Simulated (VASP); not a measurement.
A run of VASP 6.6.1:

INCAR

```
PREC     = Accurate       # precision mode
ENCUT    = 600            # plane-wave cutoff, eV
EDIFF    = 1E-6           # SCF threshold, eV
ISMEAR   = 1              # smearing method
SIGMA    = 0.1            # smearing width, eV
LREAL    = False          # projectors in reciprocal space
LASPH    = True           # aspherical terms in the spheres
NELM     = 80             # most SCF steps
ALGO     = Normal         # electronic algorithm
ISIF     = 3              # what is computed and relaxed
LWAVE    = False          # write WAVECAR
LCHARG   = False          # write CHGCAR
GGA      = PS             # functional
IBRION   = 2              # ionic algorithm
NSW      = 90             # ionic steps
EDIFFG   = -0.01          # ionic threshold
KPAR     = 2
```

File KPOINTS:

```
Automatic mesh
0
Gamma
  15 15 4
```

File POSCAR:

```
Ti2CS
1.0
    3.2100000000      0.0000000000      0.0000000000
   -1.6050000000      2.7799415461      0.0000000000
    0.0000000000      0.0000000000     11.2000000000
Ti C S
4 2 2
Direct
    0.3333333333      0.6666666667      0.0990000000
    0.6666666667      0.3333333333      0.5990000000
    0.3333333333      0.6666666667      0.4010000000
    0.6666666667      0.3333333333      0.9010000000
    0.0000000000      0.0000000000      0.0000000000
    0.0000000000      0.0000000000      0.5000000000
    0.6666666667      0.3333333333      0.2500000000
    0.3333333333      0.6666666667      0.7500000000
```

Potentials or basis: VASP PAW PBE potentials, release 64 (Ti_sv, C, S).

The run is started by

```sh
$ cat potpaw_PBE.64/Ti_sv/POTCAR potpaw_PBE.64/C/POTCAR potpaw_PBE.64/S/POTCAR > POTCAR
$ mpirun -np 2 vasp_std > vasp.out
```

Hardware: 2 MPI ranks on Intel(R) Xeon(R) Platinum 8559C (Emerald Rapids), with other jobs on the host.

Problem. How long does it take, and how much memory?

Solution. Run time: 15 min on 2 MPI ranks on Intel(R) Xeon(R) Platinum 8559C (Emerald Rapids), with other jobs on the host, peak memory 0.48 GiB a rank. Counts: scf iterations 67, k points 81, ion steps 7.
